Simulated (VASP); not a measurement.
# Rb2Te (Fm-3m): band edges, masses and strain, part 2 of 3

Aim: the gap of Rb2Te, the masses at its band edges and their response to strain. The start is a computed cell from the Materials Project.

VASP 6.6.1, plane waves and PAW; the level of theory is named at each step.

So far, least gap on mesh and path (eV): step 3 (bands on a dense mesh, LDA) 1.66; step 5 (bands with spin-orbit coupling, LDA, spin-orbit coupling) 1.48.

## (8) Bands on the mesh of the strain series

The unstrained gap is taken on the mesh of the strained cells, so that mesh errors cancel.

INCAR reads:

```
SYSTEM = Rb2Te
PREC = Accurate
ENCUT = 400
EDIFF = 1E-06
NELM = 100
ISMEAR = 0
SIGMA = 0.02
LREAL = .FALSE.
ALGO = Normal
GGA = CA
NBANDS = 25
LORBIT = 11
LWAVE = .FALSE.
LCHARG = .FALSE.
KPAR = 4
ISIF = 2
```

POSCAR reads:

```
Rb2Te
1.0
    0.0000000000      4.2811040000      4.2811040000
    4.2811040000      0.0000000000      4.2811040000
    4.2811040000      4.2811040000      0.0000000000
Rb Te
2 1
Direct
    0.2500000000      0.2500000000      0.2500000000
    0.7500000000      0.7500000000      0.7500000000
    0.0000000000      0.0000000000      0.0000000000
```

KPOINTS reads:

```
Automatic mesh
0
Gamma
6 6 6
0 0 0
```

KPOINTS_OPT reads:

```
Line mode
16
Line-mode
Reciprocal
  0.00000000   0.00000000   0.00000000 GAMMA
  0.50000000   0.00000000   0.50000000 X

  0.50000000   0.00000000   0.50000000 X
  0.50000000   0.25000000   0.75000000 W

  0.50000000   0.25000000   0.75000000 W
  0.37500000   0.37500000   0.75000000 K

  0.37500000   0.37500000   0.75000000 K
  0.00000000   0.00000000   0.00000000 GAMMA

  0.00000000   0.00000000   0.00000000 GAMMA
  0.50000000   0.50000000   0.50000000 L

  0.50000000   0.50000000   0.50000000 L
  0.62500000   0.25000000   0.62500000 U

  0.62500000   0.25000000   0.62500000 U
  0.50000000   0.25000000   0.75000000 W

  0.50000000   0.25000000   0.75000000 W
  0.50000000   0.50000000   0.50000000 L

  0.50000000   0.50000000   0.50000000 L
  0.37500000   0.37500000   0.75000000 K

  0.62500000   0.25000000   0.62500000 U
  0.50000000   0.00000000   0.50000000 X
```

The projector-augmented-wave data sets are Rb_sv and Te (LDA family, release 64).

On the command line:

```bash
$ mpirun -np 4 vasp_std
```

It took 28 s on 4 MPI ranks of Intel Xeon 6975P-C (Granite Rapids), shared host; peak memory 0.89 GiB.

Numbers from this step:

* SCF cycles: 15
* bands: 25
* irreducible k-points: 16
* free energy (TOTEN): -8.916 eV
* Fermi energy: -0.1224 eV
* pressure: -1.233 GPa
* least gap on mesh and path: 1.662 eV
* least direct gap on mesh and path: 1.867 eV

The electronic bands at the labelled points (eV, zero at the valence-band top; v1 is the highest filled band, c1 the lowest empty one):

| point | v4 | v3 | v2 | v1 | c1 | c2 | c3 | c4 |
| --- | --- | --- | --- | --- | --- | --- | --- | --- |
| Γ | -8.60 | -0.21 | -0.21 | -0.21 | 1.66 | 4.24 | 4.24 | 6.20 |
| 0.53 of the way | -8.45 | -0.64 | -0.09 | -0.09 | 3.02 | 3.83 | 4.65 | 4.68 |
| X | -8.36 | -0.80 | 0.00 | 0.00 | 2.84 | 3.77 | 5.18 | 5.42 |
| 0.47 of the way | -8.36 | -0.70 | -0.11 | 0.00 | 2.91 | 3.92 | 4.99 | 5.39 |
| W | -8.36 | -0.42 | -0.42 | -0.01 | 3.01 | 4.38 | 4.38 | 5.26 |
| 0.53 of the way | -8.36 | -0.56 | -0.27 | -0.01 | 3.01 | 4.11 | 4.72 | 5.26 |
| K | -8.36 | -0.60 | -0.22 | -0.02 | 3.02 | 4.02 | 4.97 | 5.27 |
| 0.53 of the way | -8.47 | -0.52 | -0.16 | -0.13 | 2.87 | 4.20 | 4.31 | 5.28 |
| Γ | -8.60 | -0.21 | -0.21 | -0.21 | 1.66 | 4.24 | 4.24 | 6.20 |
| 0.47 of the way | -8.50 | -0.48 | -0.15 | -0.15 | 2.54 | 4.32 | 4.32 | 5.23 |
| L | -8.40 | -0.62 | -0.08 | -0.08 | 3.55 | 3.94 | 4.54 | 4.54 |
| 0.47 of the way | -8.38 | -0.55 | -0.21 | -0.06 | 3.46 | 3.88 | 4.71 | 4.72 |
| U | -8.36 | -0.60 | -0.22 | -0.02 | 3.02 | 4.02 | 4.97 | 5.27 |
| 0.47 of the way | -8.36 | -0.56 | -0.27 | -0.01 | 3.01 | 4.11 | 4.72 | 5.26 |
| W | -8.36 | -0.42 | -0.42 | -0.01 | 3.01 | 4.38 | 4.38 | 5.26 |
| 0.47 of the way | -8.38 | -0.51 | -0.28 | -0.04 | 3.29 | 4.07 | 4.63 | 4.84 |
| L | -8.40 | -0.62 | -0.08 | -0.08 | 3.55 | 3.94 | 4.54 | 4.54 |
| 0.47 of the way | -8.38 | -0.55 | -0.21 | -0.06 | 3.46 | 3.88 | 4.71 | 4.72 |
| K | -8.36 | -0.60 | -0.22 | -0.02 | 3.02 | 4.02 | 4.97 | 5.27 |
| jump to U | -8.36 | -0.60 | -0.22 | -0.02 | 3.02 | 4.02 | 4.97 | 5.27 |
| 0.47 of the way | -8.36 | -0.74 | -0.07 | -0.01 | 2.89 | 3.86 | 5.21 | 5.22 |
| X | -8.36 | -0.80 | 0.00 | 0.00 | 2.84 | 3.77 | 5.18 | 5.42 |

Of the projections kept (Rb, Te), the largest for each band there; the rest of the weight can lie on other orbitals:

| point | v4 | v3 | v2 | v1 | c1 | c2 | c3 | c4 |
| --- | --- | --- | --- | --- | --- | --- | --- | --- |
| Γ | Te 0.99 | Te 0.93 | Te 0.93 | Te 0.93 | Te 0.52 | Rb 0.90 | Rb 0.90 | Rb 0.62 |
| X | Te 0.89 | Te 0.90 | Te 0.91 | Te 0.91 | Rb 0.90 | Rb 0.88 | Rb 1.00 | Te 0.71 |
| W | Te 0.89 | Te 0.90 | Te 0.90 | Te 0.90 | Rb 0.82 | Rb 0.63 | Rb 0.63 | Rb 0.85 |
| K | Te 0.89 | Te 0.90 | Te 0.89 | Te 0.91 | Rb 0.80 | Rb 0.71 | Te 0.56 | Rb 0.86 |
| Γ | Te 0.99 | Te 0.93 | Te 0.93 | Te 0.93 | Te 0.52 | Rb 0.90 | Rb 0.90 | Rb 0.62 |
| L | Te 0.90 | Te 0.87 | Te 0.92 | Te 0.92 | Rb 0.67 | Te 0.62 | Rb 0.87 | Rb 0.87 |

The value for the least gap on mesh and path stays at 1.66 eV, as in step 3 (changed since: k-mesh 6×6×6 and points per path segment 16).

## (9) Strained cell, atoms relaxed, strain hydrostatic -0.5 %

Strain can move atoms inside the cell where symmetry leaves them free, so a relaxation comes before the gap is read.

INCAR: that of step 8 with these lines changed.

```diff
@@ -10,3 +10,3 @@
 GGA = CA
-NBANDS = 25
+NBANDS = 18
 LORBIT = 11
@@ -15,2 +15,5 @@
 KPAR = 4
+IBRION = 2
+NSW = 30
 ISIF = 2
+EDIFFG = -0.003
```

POSCAR reads:

```
Rb2Te
1.0
    0.0000000000      4.2596984800      4.2596984800
    4.2596984800      0.0000000000      4.2596984800
    4.2596984800      4.2596984800      0.0000000000
Rb Te
2 1
Direct
    0.2500000000      0.2500000000      0.2500000000
    0.7500000000      0.7500000000      0.7500000000
    0.0000000000      0.0000000000      0.0000000000
```

KPOINTS is that of step 8.

On the command line:

```bash
$ mpirun -np 4 vasp_std
```

Elapsed: 4.8 s, on 4 MPI ranks; peak memory 0.78 GiB.

The forces vanish from the start, and no atom moves.

This step gave:

- bands: 18
- free energy (TOTEN): -8.932 eV
- Fermi energy: -0.0864 eV
- pressure: -1.092 GPa
- gap on the k-mesh: 1.684 eV
- least direct gap on the k-mesh: 1.904 eV

## (10) Bands of the strained cell, strain hydrostatic -0.5 %

The gap is read at the strained, relaxed geometry.

INCAR: that of step 9 with these lines changed.

```diff
@@ -10,3 +10,3 @@
 GGA = CA
-NBANDS = 18
+NBANDS = 25
 LORBIT = 11
@@ -15,5 +15,2 @@
 KPAR = 4
-IBRION = 2
-NSW = 30
 ISIF = 2
-EDIFFG = -0.003
```

POSCAR is that of step 9.

KPOINTS is that of step 9.

KPOINTS_OPT is that of step 8.

On the command line:

```bash
$ mpirun -np 4 vasp_std
```

Elapsed: 29 s, on 4 MPI ranks; peak memory 0.92 GiB.

Numbers from this step:

```
bands                             : 25
Fermi energy                      : -0.1206 eV
pressure                          : -1.090 GPa
least gap on mesh and path        : 1.684 eV
least direct gap on mesh and path : 1.904 eV
```

The electronic bands at the labelled points (eV, zero at the valence-band top; v1 is the highest filled band, c1 the lowest empty one):

| point | v4 | v3 | v2 | v1 | c1 | c2 | c3 | c4 |
| --- | --- | --- | --- | --- | --- | --- | --- | --- |
| Γ | -8.61 | -0.22 | -0.22 | -0.22 | 1.68 | 4.24 | 4.24 | 6.24 |
| 0.53 of the way | -8.46 | -0.66 | -0.10 | -0.10 | 3.05 | 3.84 | 4.66 | 4.72 |
| X | -8.35 | -0.82 | 0.00 | 0.00 | 2.84 | 3.78 | 5.19 | 5.48 |
| 0.47 of the way | -8.35 | -0.72 | -0.12 | 0.00 | 2.91 | 3.94 | 5.03 | 5.42 |
| W | -8.35 | -0.43 | -0.43 | -0.01 | 3.00 | 4.41 | 4.41 | 5.28 |
| 0.47 of the way | -8.35 | -0.56 | -0.30 | -0.01 | 3.01 | 4.17 | 4.71 | 5.28 |
| K | -8.36 | -0.61 | -0.23 | -0.02 | 3.02 | 4.05 | 5.02 | 5.29 |
| 0.47 of the way | -8.45 | -0.54 | -0.19 | -0.13 | 3.12 | 4.14 | 4.37 | 5.16 |
| Γ | -8.61 | -0.22 | -0.22 | -0.22 | 1.68 | 4.24 | 4.24 | 6.24 |
| 0.47 of the way | -8.51 | -0.49 | -0.16 | -0.16 | 2.57 | 4.33 | 4.33 | 5.26 |
| L | -8.40 | -0.63 | -0.09 | -0.09 | 3.60 | 3.96 | 4.56 | 4.56 |
| 0.47 of the way | -8.38 | -0.56 | -0.22 | -0.06 | 3.46 | 3.93 | 4.73 | 4.75 |
| U | -8.36 | -0.61 | -0.23 | -0.02 | 3.02 | 4.05 | 5.02 | 5.29 |
| 0.53 of the way | -8.35 | -0.56 | -0.30 | -0.01 | 3.01 | 4.17 | 4.71 | 5.28 |
| W | -8.35 | -0.43 | -0.43 | -0.01 | 3.00 | 4.41 | 4.41 | 5.28 |
| 0.47 of the way | -8.37 | -0.52 | -0.29 | -0.05 | 3.29 | 4.11 | 4.66 | 4.86 |
| L | -8.40 | -0.63 | -0.09 | -0.09 | 3.60 | 3.96 | 4.56 | 4.56 |
| 0.53 of the way | -8.38 | -0.55 | -0.24 | -0.06 | 3.38 | 4.00 | 4.75 | 4.78 |
| K | -8.36 | -0.61 | -0.23 | -0.02 | 3.02 | 4.05 | 5.02 | 5.29 |
| jump to U | -8.36 | -0.61 | -0.23 | -0.02 | 3.02 | 4.05 | 5.02 | 5.29 |
| 0.53 of the way | -8.35 | -0.77 | -0.06 | 0.00 | 2.88 | 3.86 | 5.22 | 5.31 |
| X | -8.35 | -0.82 | 0.00 | 0.00 | 2.84 | 3.78 | 5.19 | 5.48 |

Of the projections kept (Rb, Te), the largest for each band there; the rest of the weight can lie on other orbitals:

| point | v4 | v3 | v2 | v1 | c1 | c2 | c3 | c4 |
| --- | --- | --- | --- | --- | --- | --- | --- | --- |
| Γ | Te 0.99 | Te 0.93 | Te 0.93 | Te 0.93 | Te 0.52 | Rb 0.90 | Rb 0.90 | Rb 0.62 |
| X | Te 0.89 | Te 0.90 | Te 0.90 | Te 0.90 | Rb 0.90 | Rb 0.88 | Rb 1.00 | Te 0.71 |
| W | Te 0.88 | Te 0.89 | Te 0.89 | Te 0.90 | Rb 0.82 | Rb 0.64 | Rb 0.64 | Rb 0.85 |
| K | Te 0.88 | Te 0.89 | Te 0.89 | Te 0.91 | Rb 0.80 | Rb 0.71 | Te 0.55 | Rb 0.86 |
| Γ | Te 0.99 | Te 0.93 | Te 0.93 | Te 0.93 | Te 0.52 | Rb 0.90 | Rb 0.90 | Rb 0.62 |
| L | Te 0.89 | Te 0.87 | Te 0.92 | Te 0.92 | Rb 0.67 | Te 0.62 | Rb 0.87 | Rb 0.87 |

For the least gap on mesh and path, step 8 gave 1.66 eV; this run, with strain hydrostatic -0.5 %, gives 1.68 eV.

## (11) Strained cell, atoms relaxed, strain hydrostatic 0.5 %

INCAR: that of step 10 with these lines changed.

```diff
@@ -10,3 +10,3 @@
 GGA = CA
-NBANDS = 25
+NBANDS = 18
 LORBIT = 11
@@ -15,2 +15,5 @@
 KPAR = 4
+IBRION = 2
+NSW = 30
 ISIF = 2
+EDIFFG = -0.003
```

POSCAR reads:

```
Rb2Te
1.0
    0.0000000000      4.3025095200      4.3025095200
    4.3025095200      0.0000000000      4.3025095200
    4.3025095200      4.3025095200      0.0000000000
Rb Te
2 1
Direct
    0.2500000000      0.2500000000      0.2500000000
    0.7500000000      0.7500000000      0.7500000000
    0.0000000000      0.0000000000      0.0000000000
```

KPOINTS is that of step 10.

On the command line:

```bash
$ mpirun -np 4 vasp_std
```

Run time: 5.2 s. Hardware: 4 MPI ranks; peak memory 0.77 GiB.

The forces vanish from the start, and no atom moves.

## (12) Bands of the strained cell, strain hydrostatic 0.5 %

INCAR: that of step 11 with these lines changed.

```diff
@@ -10,3 +10,3 @@
 GGA = CA
-NBANDS = 18
+NBANDS = 25
 LORBIT = 11
@@ -15,5 +15,2 @@
 KPAR = 4
-IBRION = 2
-NSW = 30
 ISIF = 2
-EDIFFG = -0.003
```

POSCAR is that of step 11.

KPOINTS is that of step 11.

KPOINTS_OPT is that of step 10.

On the command line:

```bash
$ mpirun -np 4 vasp_std
```

Wall time 29 s (4 MPI ranks); peak memory 0.94 GiB; 1.8 min of CPU time.

Electronic bands along the path, in eV, zero at the valence-band top; v1 is the highest filled band, c1 the lowest empty one:

| point | v4 | v3 | v2 | v1 | c1 | c2 | c3 | c4 |
| --- | --- | --- | --- | --- | --- | --- | --- | --- |
| Γ | -8.59 | -0.19 | -0.19 | -0.19 | 1.64 | 4.24 | 4.24 | 6.16 |
| 0.47 of the way | -8.47 | -0.57 | -0.10 | -0.10 | 2.78 | 3.86 | 4.56 | 4.90 |
| X | -8.36 | -0.78 | 0.00 | 0.00 | 2.84 | 3.75 | 5.17 | 5.35 |
| 0.53 of the way | -8.36 | -0.66 | -0.14 | -0.01 | 2.93 | 3.94 | 4.88 | 5.41 |
| W | -8.36 | -0.41 | -0.41 | -0.01 | 3.01 | 4.35 | 4.35 | 5.23 |
| 0.47 of the way | -8.36 | -0.53 | -0.28 | -0.01 | 3.02 | 4.11 | 4.64 | 5.24 |
| K | -8.36 | -0.58 | -0.22 | -0.02 | 3.02 | 3.99 | 4.92 | 5.25 |
| 0.47 of the way | -8.44 | -0.52 | -0.17 | -0.11 | 3.05 | 4.11 | 4.36 | 5.07 |
| Γ | -8.59 | -0.19 | -0.19 | -0.19 | 1.64 | 4.24 | 4.24 | 6.16 |
| 0.47 of the way | -8.50 | -0.47 | -0.14 | -0.14 | 2.50 | 4.32 | 4.32 | 5.19 |
| L | -8.40 | -0.61 | -0.07 | -0.07 | 3.51 | 3.92 | 4.53 | 4.53 |
| 0.47 of the way | -8.39 | -0.54 | -0.20 | -0.05 | 3.45 | 3.84 | 4.69 | 4.70 |
| U | -8.36 | -0.58 | -0.22 | -0.02 | 3.02 | 3.99 | 4.92 | 5.25 |
| 0.47 of the way | -8.36 | -0.54 | -0.27 | -0.01 | 3.02 | 4.09 | 4.69 | 5.24 |
| W | -8.36 | -0.41 | -0.41 | -0.01 | 3.01 | 4.35 | 4.35 | 5.23 |
| 0.47 of the way | -8.38 | -0.50 | -0.27 | -0.04 | 3.29 | 4.02 | 4.59 | 4.82 |
| L | -8.40 | -0.61 | -0.07 | -0.07 | 3.51 | 3.92 | 4.53 | 4.53 |
| 0.47 of the way | -8.39 | -0.54 | -0.20 | -0.05 | 3.45 | 3.84 | 4.69 | 4.70 |
| K | -8.36 | -0.58 | -0.22 | -0.02 | 3.02 | 3.99 | 4.92 | 5.25 |
| jump to U | -8.36 | -0.58 | -0.22 | -0.02 | 3.02 | 3.99 | 4.92 | 5.25 |
| 0.47 of the way | -8.36 | -0.72 | -0.07 | -0.01 | 2.89 | 3.84 | 5.16 | 5.20 |
| X | -8.36 | -0.78 | 0.00 | 0.00 | 2.84 | 3.75 | 5.17 | 5.35 |

Of the projections kept (Rb, Te), the largest for each band there; the rest of the weight can lie on other orbitals:

| point | v4 | v3 | v2 | v1 | c1 | c2 | c3 | c4 |
| --- | --- | --- | --- | --- | --- | --- | --- | --- |
| Γ | Te 1.00 | Te 0.93 | Te 0.93 | Te 0.93 | Te 0.52 | Rb 0.91 | Rb 0.91 | Rb 0.62 |
| X | Te 0.90 | Te 0.90 | Te 0.91 | Te 0.91 | Rb 0.90 | Rb 0.88 | Rb 1.00 | Te 0.71 |
| W | Te 0.90 | Te 0.90 | Te 0.90 | Te 0.91 | Rb 0.82 | Rb 0.63 | Rb 0.63 | Rb 0.84 |
| K | Te 0.90 | Te 0.90 | Te 0.89 | Te 0.91 | Rb 0.79 | Rb 0.71 | Te 0.56 | Rb 0.86 |
| Γ | Te 1.00 | Te 0.93 | Te 0.93 | Te 0.93 | Te 0.52 | Rb 0.91 | Rb 0.91 | Rb 0.62 |
| L | Te 0.91 | Te 0.87 | Te 0.92 | Te 0.92 | Rb 0.67 | Te 0.63 | Rb 0.88 | Rb 0.88 |

For the least gap on mesh and path, step 8 gave 1.66 eV; this run, with strain hydrostatic 0.5 %, gives 1.64 eV.

## (13) Strained cell, atoms relaxed, strain along x -0.5 %

INCAR: that of step 12 with these lines changed.

```diff
@@ -10,3 +10,3 @@
 GGA = CA
-NBANDS = 25
+NBANDS = 18
 LORBIT = 11
@@ -15,2 +15,5 @@
 KPAR = 4
+IBRION = 2
+NSW = 30
 ISIF = 2
+EDIFFG = -0.003
```

POSCAR reads:

```
Rb2Te
1.0
    0.0000000000      4.2811040000      4.2811040000
    4.2596984800      0.0000000000      4.2811040000
    4.2596984800      4.2811040000      0.0000000000
Rb Te
2 1
Direct
    0.2500000000      0.2500000000      0.2500000000
    0.7500000000      0.7500000000      0.7500000000
    0.0000000000      0.0000000000      0.0000000000
```

KPOINTS is that of step 12.

On the command line:

```bash
$ mpirun -np 4 vasp_std
```

Elapsed: 7.8 s, on 4 MPI ranks; peak memory 0.84 GiB.

The run keeps the 16 symmetry operations of its start, so it cannot find a distortion of lower symmetry.

The forces vanish from the start, and no atom moves.

## (14) Bands of the strained cell, strain along x -0.5 %

INCAR: that of step 13 with these lines changed.

```diff
@@ -10,3 +10,3 @@
 GGA = CA
-NBANDS = 18
+NBANDS = 25
 LORBIT = 11
@@ -15,5 +15,2 @@
 KPAR = 4
-IBRION = 2
-NSW = 30
 ISIF = 2
-EDIFFG = -0.003
```

POSCAR is that of step 13.

KPOINTS is that of step 13.

KPOINTS_OPT reads:

```
Line mode
16
Line-mode
Reciprocal
  0.00000000   0.00000000   0.00000000 GAMMA
  0.50000000   0.00000000   0.50000000 X

  0.50000000   0.00000000   0.50000000 X
  0.75251888   0.25251888   0.50000000 Y

  0.75251888   0.25251888   0.50000000 Y
  0.75251888   0.37625944   0.37625944 S

  0.75251888   0.37625944   0.37625944 S
  0.00000000   0.00000000   0.00000000 GAMMA

  0.00000000   0.00000000   0.00000000 GAMMA
  0.00000000  -0.50000000  -0.50000000 Z

  0.00000000  -0.50000000  -0.50000000 Z
  0.24748112  -0.37625944  -0.37625944 S1

  0.24748112  -0.37625944  -0.37625944 S1
  0.50000000   0.00000000   0.00000000 N

  0.50000000   0.00000000   0.00000000 N
  0.50000000  -0.25000000   0.25000000 P

  0.50000000  -0.25000000   0.25000000 P
  0.24748112  -0.50000000  -0.25251888 Y1

  0.24748112  -0.50000000  -0.25251888 Y1
  0.00000000  -0.50000000  -0.50000000 Z

  0.50000000   0.00000000   0.50000000 X
  0.50000000  -0.25000000   0.25000000 P
```

On the command line:

```bash
$ mpirun -np 4 vasp_std
```

Run time: 36 s. Hardware: 4 MPI ranks; peak memory 1.1 GiB; 2.4 min of CPU time.

The run ends at a pressure of -1.19 GPa.

## (15) Strained cell, atoms relaxed, strain along x 0.5 %

INCAR: that of step 14 with these lines changed.

```diff
@@ -10,3 +10,3 @@
 GGA = CA
-NBANDS = 25
+NBANDS = 18
 LORBIT = 11
@@ -15,2 +15,5 @@
 KPAR = 4
+IBRION = 2
+NSW = 30
 ISIF = 2
+EDIFFG = -0.003
```

POSCAR reads:

```
Rb2Te
1.0
    0.0000000000      4.2811040000      4.2811040000
    4.3025095200      0.0000000000      4.2811040000
    4.3025095200      4.2811040000      0.0000000000
Rb Te
2 1
Direct
    0.2500000000      0.2500000000      0.2500000000
    0.7500000000      0.7500000000      0.7500000000
    0.0000000000      0.0000000000      0.0000000000
```

KPOINTS is that of step 14.

On the command line:

```bash
$ mpirun -np 4 vasp_std
```

The job ended after 7.4 s (4 MPI ranks; peak memory 0.86 GiB).

The forces vanish from the start, and no atom moves.

## (16) Bands of the strained cell, strain along x 0.5 %

INCAR: that of step 15 with these lines changed.

```diff
@@ -10,3 +10,3 @@
 GGA = CA
-NBANDS = 18
+NBANDS = 25
 LORBIT = 11
@@ -15,5 +15,2 @@
 KPAR = 4
-IBRION = 2
-NSW = 30
 ISIF = 2
-EDIFFG = -0.003
```

POSCAR is that of step 15.

KPOINTS is that of step 15.

KPOINTS_OPT reads:

```
Line mode
16
Line-mode
Reciprocal
  0.00000000   0.00000000   0.00000000 GAMMA
 -0.50000000  -0.50000000   0.00000000 X

 -0.50000000  -0.50000000   0.00000000 X
 -0.74751863  -0.50000000  -0.24751863 Y

 -0.74751863  -0.50000000  -0.24751863 Y
 -0.74751863  -0.37375931  -0.37375931 S

 -0.74751863  -0.37375931  -0.37375931 S
  0.00000000   0.00000000   0.00000000 GAMMA

  0.00000000   0.00000000   0.00000000 GAMMA
  0.00000000   0.50000000   0.50000000 Z

  0.00000000   0.50000000   0.50000000 Z
 -0.25248137   0.37375931   0.37375931 S1

 -0.25248137   0.37375931   0.37375931 S1
 -0.50000000   0.00000000   0.00000000 N

 -0.50000000   0.00000000   0.00000000 N
 -0.50000000  -0.25000000   0.25000000 P

 -0.50000000  -0.25000000   0.25000000 P
 -0.25248137   0.24751863   0.50000000 Y1

 -0.25248137   0.24751863   0.50000000 Y1
  0.00000000   0.50000000   0.50000000 Z

 -0.50000000  -0.50000000   0.00000000 X
 -0.50000000  -0.25000000   0.25000000 P
```

On the command line:

```bash
$ mpirun -np 4 vasp_std
```

Wall time 37 s (4 MPI ranks); peak memory 1 GiB.

The run ends at a pressure of -1.28 GPa.

## (17) Deformation of the gap

This step: gap under strain, LDA; plane waves and PAW (VASP 6.6.1).

The slopes are differences of the gaps above.

Derived from the runs above.

Linear strain along the axis, or along all three; slopes differ where strain splits an edge or moves it to another point. Gap under strain:

| strain | gap at -0.5 % (eV) | gap unstrained (eV) | gap at +0.5 % (eV) | slope under compression (eV per unit strain) | slope under tension (eV per unit strain) |
| --- | --- | --- | --- | --- | --- |
| hydrostatic | 1.684 | 1.662 | 1.639 | -4.52 | -4.5 |
| along x | 1.666 | 1.662 | 1.65 | -0.8 | -2.26 |

## (18) Orbitals for bands with HSE06

This step: PBE; plane waves and PAW (Rb_sv, Te) (VASP 6.6.1).

The hybrid starts from PBE orbitals, which saves many expensive cycles.

INCAR reads:

```
SYSTEM = Rb2Te
PREC = Accurate
ENCUT = 400
EDIFF = 1E-05
NELM = 100
ISMEAR = 0
SIGMA = 0.02
LREAL = .FALSE.
ALGO = Normal
GGA = PE
NBANDS = 18
LORBIT = 11
LWAVE = .TRUE.
LCHARG = .FALSE.
KPAR = 4
```

POSCAR reads:

```
Rb2Te
1.0
    0.0000000000      4.2811040000      4.2811040000
    4.2811040000      0.0000000000      4.2811040000
    4.2811040000      4.2811040000      0.0000000000
Rb Te
2 1
Direct
    0.2500000000      0.2500000000      0.2500000000
    0.7500000000      0.7500000000      0.7500000000
    0.0000000000      0.0000000000      0.0000000000
```

KPOINTS reads:

```
Automatic mesh
0
Gamma
4 4 4
0 0 0
```

On the command line:

```bash
$ mpirun -np 4 vasp_std
```

The job ended after 4.2 s (4 MPI ranks; peak memory 0.91 GiB; 15 s of CPU time).

(Part 2 of 3 ends here.)

[Lines on the potential files, build, host, timing and source positions are cut from VASP's logs without a mark.]

[Logs are printed without paths, hosts, clocks, repeated set-up lines and the standing remarks that a program may print on its own settings, such as how far it seeks lower states.]

[Hosts, paths, dates, database ids (printed as entryN), source tags and the programs' standing remarks are cut or masked in the printed files.]

[In band tables of VASP the shares of atoms and orbitals are scaled to a sum of 1 inside the atoms' spheres.]
